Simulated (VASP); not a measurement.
# SbAs (R3m) in VASP: single point with PBEsol

Aim: the single point of SbAs with PBEsol.

All numbers are computed with VASP 6.6.1; they aren't measurements. Logs are shortened: lines on timing, memory, paths and dates and some standing lists are left out, and cuts for length are marked.

**1. The cell of the first run**

It takes space group R3m (No. 160, trigonal). Conventional cell: a = 4.065 Å, b = 4.065 Å, c = 11.150 Å, α = 90.00°, β = 90.00°, γ = 120.00°. Sb (site symmetry 3m) has 6 As at 2.73 to 3.30 Å within 3.6 Å. Within 3.6 Å of As (site symmetry 3m) lie 6 Sb at 2.73 to 3.30 Å.

**2. Single point, PBEsol**

INCAR

```
SYSTEM = SbAs
ALGO = Normal
EDIFF = 1E-6
ENCUT = 500
GGA = PS
GGA_COMPAT = .FALSE.
ISIF = 2
ISMEAR = -1
LASPH = .TRUE.
LCHARG = .FALSE.
LREAL = .FALSE.
LWAVE = .FALSE.
NBANDS = 12
NELM = 120
PREC = Accurate
SIGMA = 0.05
```

KPOINTS

```
k-points
0
G
  10 10 10
  0 0 0
```

POSCAR

```
SbAs
1.0
    2.0327141219      1.1735880455      3.7165943000
   -2.0327141219      1.1735880455      3.7165943000
    0.0000000000     -2.3471760909      3.7165943000
Sb As
1 1
Direct
    0.7709015900      0.7709015900      0.7709015900
    0.2299972884      0.2299972884      0.2299972884
```

Potentials or basis: VASP PAW PBE potentials, release 64 (Sb, As).

On the command line:

```console
$ cat potpaw_PBE.64/Sb/POTCAR potpaw_PBE.64/As/POTCAR > POTCAR
$ mpirun -np 1 vasp_std > vasp.out
```

OUTCAR:

```text
SYSTEM = SbAs
   EDIFF = 1E-6
   ENCUT = 500
   GGA = PS
   ISIF = 2
   ISMEAR = -1
   LASPH = .TRUE.
   LREAL = .FALSE.
   NELM = 120
   PREC = Accurate

 ion  position               nearest neighbor table
   1  0.771  0.771  0.771-   2 2.73   2 2.73   2 2.73   2 3.30   2 3.30   2 3.30
   2  0.230  0.230  0.230-   1 2.73   1 2.73   1 2.73   1 3.30   1 3.30   1 3.30

  LATTYP: Found a trigonal (rhomboedric) cell.
 ALAT       =     4.3957148216
 COS(alpha) =     0.5723154261

  Lattice vectors:

 A1 = (   2.0327141219,   1.1735880455,   3.7165943000)
 A2 = (  -2.0327141219,   1.1735880455,   3.7165943000)
 A3 = (   0.0000000000,  -2.3471760909,   3.7165943000)

Analysis of symmetry for initial positions (statically):
=====================================================================
 Subroutine PRICEL returns:
 Original cell was already a primitive cell.

 Routine SETGRP: Setting up the symmetry group for a
 trigonal (rhombohedral) supercell.

 Subroutine GETGRP returns: Found  6 space group operations
 (whereof  6 operations were pure point group operations)
 out of a pool of 12 trial point group operations.

The static configuration has the point symmetry C_3v.

Analysis of symmetry for dynamics (positions and initial velocities):
=====================================================================
 Subroutine PRICEL returns:
 Original cell was already a primitive cell.

 Routine SETGRP: Setting up the symmetry group for a
 trigonal (rhombohedral) supercell.

 Subroutine GETGRP returns: Found  6 space group operations
 (whereof  6 operations were pure point group operations)
 out of a pool of 12 trial point group operations.

The dynamic configuration has the point symmetry C_3v.

 Subroutine INISYM returns: Found  6 space group operations
 (whereof  6 operations are pure point group operations),
 and found     1 'primitive' translations

----------------------------------------------------------------------------------------

                                     Primitive cell

  volume of cell :      53.1972

  direct lattice vectors                    reciprocal lattice vectors
     2.032714122  1.173588046  3.716594300     0.245976547  0.142014625  0.089687845
    -2.032714122  1.173588046  3.716594300    -0.245976547  0.142014625  0.089687845
     0.000000000 -2.347176091  3.716594300     0.000000000 -0.284029251  0.089687845

  length of vectors
     4.395714822  4.395714822  4.395714822     0.297853193  0.297853193  0.297853193

  position of ions in fractional coordinates (direct lattice)
     0.770901590  0.770901590  0.770901590
     0.229997288  0.229997288  0.229997288

  ion indices of the primitive-cell ions
   primitive index   ion index
                 1           1
                 2           2

----------------------------------------------------------------------------------------

 KPOINTS: k-points

Automatic generation of k-mesh.
 Grid dimensions read from file:
 generate k-points for:   10   10   10

 Generating k-lattice:

  Cartesian coordinates                     Fractional coordinates (reciprocal lattice)
     0.024597655  0.014201463  0.008968784     0.100000000  0.000000000  0.000000000
    -0.024597655  0.014201463  0.008968784     0.000000000  0.100000000  0.000000000
     0.000000000 -0.028402925  0.008968784     0.000000000  0.000000000  0.100000000

  Length of vectors
     0.029785319  0.029785319  0.029785319

  Shift w.r.t. Gamma in fractional coordinates (k-lattice)
     0.000000000  0.000000000  0.000000000

 Subroutine IBZKPT returns following result:
 ===========================================

 Found    116 irreducible k-points:

 Following reciprocal coordinates:
            Coordinates               Weight
  0.000000  0.000000  0.000000      1.000000
  0.100000  0.000000  0.000000      6.000000
  0.200000  0.000000  0.000000      6.000000
  0.300000  0.000000  0.000000      6.000000
  0.400000 -0.000000  0.000000      6.000000
  0.500000 -0.000000  0.000000      3.000000
[... 16 lines left out ...]
  0.300000  0.300000  0.000000      6.000000
  0.400000  0.300000  0.000000     12.000000
 [... further k-points ...]
   k-points           NKPTS =    116   k-points in BZ     NKDIM =    116   number of bands    NBANDS=     12
   number of dos      NEDOS =    301   number of ions     NIONS =      2
   total plane-waves  NPLWV =  32768
   dimension x,y,z NGX =    32 NGY =   32 NGZ =   32
   dimension x,y,z NGXF=    64 NGYF=   64 NGZF=   64
   ions per type =               1   1
   NGX,Y,Z   is equivalent  to a cutoff of  12.10, 12.10, 12.10 a.u.
   NGXF,Y,Z  is equivalent  to a cutoff of  24.20, 24.20, 24.20 a.u.
 SYSTEM =  SbAs
   PREC   = accura    normal or accurate (medium, high low for compatibility)
   ISTART =      0    job   : 0-new  1-cont  2-samecut
   ICHARG =      2    charge: 1-file 2-atom 10-const
   ISPIN  =      1    spin polarized calculation?
   LNONCOLLINEAR =      F non collinear calculations
   LSORBIT =      F    spin-orbit coupling
   LASPH  =      T    aspherical Exc in radial PAW
   ENCUT  =  500.0 eV  36.75 Ry    6.06 a.u.   8.01  8.01  8.01*2*pi/ulx,y,z
   NELM   =    120;   NELMIN=  2; NELMDL= -5     # of ELM steps
   EDIFF  = 0.1E-05   stopping-criterion for ELM
   LREAL  =      F    real-space projection
   EDIFFG = 0.1E-04   stopping-criterion for IOM
   NSW    =      0    number of steps for IOM
   IBRION =     -1    ionic relax: 0-MD 1-quasi-New 2-CG
   NFREE  =      0    steps in history (QN), initial steepest desc. (CG)
   ISIF   =      2    stress and relaxation
   ISYM   =      2    0-nonsym 1-usesym 2-fastsym
   POTIM  = 0.5000    time-step for ionic-motion
   TEBEG  =    0.0;   TEEND  =   0.0 temperature during run
   PSTRESS=    0.0 pullay stress
   NELECT =      10.0000    total number of electrons
   NUPDOWN=      -1.0000    fix difference up-down
   EMIN   =  10.00;   EMAX   =-10.00  energy-range for DOS
   EFERMI =   0.00;   METHOD = LEGACY
   ISMEAR =    -1;   SIGMA  =   0.05  broadening in eV -4-tet -1-fermi 0-gaus
   EFERMI_NEDOS =   21; number of points for ismear=-14 and -15
   IALGO  =     38    algorithm
   IMIX   =      4    mixing-type and parameters
     AMIX     =   0.40;   BMIX     =  1.00
     AMIX_MAG =   1.60;   BMIX_MAG =  1.00
  volume/ion in A,a.u.               =      26.60       179.50
  Fermi-wavevector in a.u.,A,eV,Ry     =   0.937804  1.772192 11.966000  0.879476
  Thomas-Fermi vector in A             =   2.064952
   LORBIT       =      0    0 simple, 1 ext, 2 COOP (PROOUT), +10 PAW based schemes
   GGA     = PS    functional components
   LHFCALC =     F    Hartree Fock is set to
   AEXX    =    0.0000 exact exchange contribution
   IVDW    =     0    specifies the selected vdW correction
   LEPSILON=     F    determine dielectric tensor
   LRPA    =     F    only Hartree local field effects (RPA)
 non-spin polarized calculation
  energy-cutoff  :      500.00
  volume of cell :       53.20
 maximum number of plane-waves:      1394
   NGX = 15   NGY = 15   NGZ = 15

 number of electron      10.0000000 magnetization

 Free energy of the ion-electron system (eV)
  ---------------------------------------------------
  ext. energy  EPLUGINS =         0.00000000
  ---------------------------------------------------
  free energy    TOTEN  =        -9.66585791 eV

  energy without entropy =       -9.66389415  energy(sigma->0) =       -9.66487603

 E-fermi :   6.0548     XC(G=0):  -9.7341

 val. band max:        6.0295915815   @ k =   0.4000   0.3000   0.3000
 cond. band min:       6.0687245730   @ k =   0.4000   0.2000   0.2000
 fundamental gap:      0.0391329915
 Fermi energy:         6.0547686737

 k-point     1 :       0.0000    0.0000    0.0000
  band No.  band energies     occupation
      1      -7.5555      2.00000
      2       0.5044      2.00000
      3       3.7620      2.00000
      4       4.2448      2.00000
      5       4.2448      2.00000
      6       7.9107      0.00000
      7       8.8770      0.00000
      8       8.8770      0.00000
      9      12.0150      0.00000
     10      12.0150      0.00000
     11      12.1980      0.00000
     12      13.5320      0.00000

 k-point     2 :       0.1000    0.0000    0.0000
  band No.  band energies     occupation
      1      -7.4406      2.00000
      2       0.1085      2.00000
      3       3.8118      2.00000
      4       4.1833      2.00000
      5       4.2555      2.00000
      6       7.9980      0.00000
      7       8.5651      0.00000
      8       8.6978      0.00000
      9      11.3588      0.00000
     10      11.8153      0.00000
     11      11.9821      0.00000
     12      14.3457      0.00000

 k-point     3 :       0.2000    0.0000    0.0000
  band No.  band energies     occupation
      1      -7.1004      2.00000
      2      -0.8559      2.00000
      3       3.7393      2.00000
      4       4.0388      2.00000
      5       4.5070      2.00000
      6       7.6106      0.00000
      7       8.0474      0.00000
      8       8.2049      0.00000
      9      11.1720      0.00000
     10      11.7302      0.00000
     11      12.4371      0.00000
     12      15.9783      0.00000
[... 286 lines left out ...]
 k-point    23 :       0.3000    0.3000    0.0000
  band No.  band energies     occupation
      1      -6.3655      2.00000
      2      -1.6329      2.00000
      3       1.9498      2.00000
      4       2.8869      2.00000
      5       3.4152      2.00000
      6       7.9891      0.00000
      7       9.1590      0.00000
      8      10.2024      0.00000
      9      11.2470      0.00000
     10      14.2779      0.00000
     11      14.3973      0.00000
     12      15.8285      0.00000

 k-point    24 :       0.4000    0.3000    0.0000
  band No.  band energies     occupation
      1      -5.9297      2.00000
      2      -2.1428      2.00000
      3       1.4805      2.00000
      4       2.5669      2.00000
      5       3.0735      2.00000
      6       8.2113      0.00000
      7       9.8436      0.00000
      8      10.3381      0.00000
      9      11.0153      0.00000
     10      15.3706      0.00000
     11      15.4451      0.00000
     12      16.3124      0.00000

 [... further k-points ...]

------------------------ aborting loop because EDIFF is reached ----------------------------------------

  FORCE on cell =-STRESS in cart. coord.  units (eV):
  Direction    XX          YY          ZZ          XY          YZ          ZX
  --------------------------------------------------------------------------------------
  -------------------------------------------------------------------------------------
  Total       -0.4547528     -0.4547528     -0.7621228     -0.0000000     -0.0000000      0.0000000
  in kB      -13.6961200    -13.6961200    -22.9534063     -0.0000000     -0.0000000      0.0000000
  external PRESSURE =     -16.7818821 kB  Pullay stress =       0.0000000 kB

 VOLUME and BASIS-vectors are now :
 -----------------------------------------------------------------------------
  energy-cutoff  :      500.00
  volume of cell :       53.20
      direct lattice vectors                 reciprocal lattice vectors
     2.032714122  1.173588046  3.716594300     0.245976547  0.142014625  0.089687845
    -2.032714122  1.173588046  3.716594300    -0.245976547  0.142014625  0.089687845
     0.000000000 -2.347176091  3.716594300     0.000000000 -0.284029251  0.089687845

 POSITION                                       TOTAL-FORCE (eV/Angst)
 -----------------------------------------------------------------------------------
      0.00000      0.00000      8.59539         0.000000     -0.000000     -0.107099
      0.00000      0.00000      2.56442         0.000000      0.000000      0.107099
 -----------------------------------------------------------------------------------
    total drift:                                0.000000     -0.000000     -0.000196

  FREE ENERGIE OF THE ION-ELECTRON SYSTEM (eV)
  ---------------------------------------------------
  free  energy   TOTEN  =        -9.6658579065 eV

  energy  without entropy=       -9.6638941549  energy(sigma->0) =       -9.66487603
```

It took 38 s on 1 thread of Intel Xeon (Emerald Rapids), shared host; peak memory 0.23 GiB.

What came out:

```
Free energy            : -9.6659 eV
Pressure               : -1.7 GPa
Largest force          : 0.107 eV/Å
Band gap on the k mesh : zero (bands 5 and 6 overlap by 0.22 eV)
```

Forces on the atoms (eV/Å):
```
Sb   0.000  0.000 -0.107
As   0.000  0.000  0.107
```

Levels at points of the mesh, in eV from the Fermi level:
```
           k point  band 3  band 4  band 5  band 6  band 7  band 8
(0.00, 0.00, 0.00)   -2.29   -1.81   -1.81    1.86    2.82    2.82
(0.50, 0.00, 0.00)   -2.34   -2.31   -0.53   -0.21    0.38    1.04
(0.50, 0.50, 0.00)   -5.49   -3.84   -3.68    1.54    4.96    5.85
(0.50, 0.50, 0.50)   -1.48   -1.48   -0.68    0.65    0.65    1.49
```

Caveat: semilocal functionals underestimate gaps, and a narrow one can read as zero; the PAW data sets were made with another functional, which shifts forces and pressure a little; spin-orbit coupling is left out, which moves the levels of the heavy elements.

The gap in the log of VASP goes by the Fermi energy; the results here count the filled bands.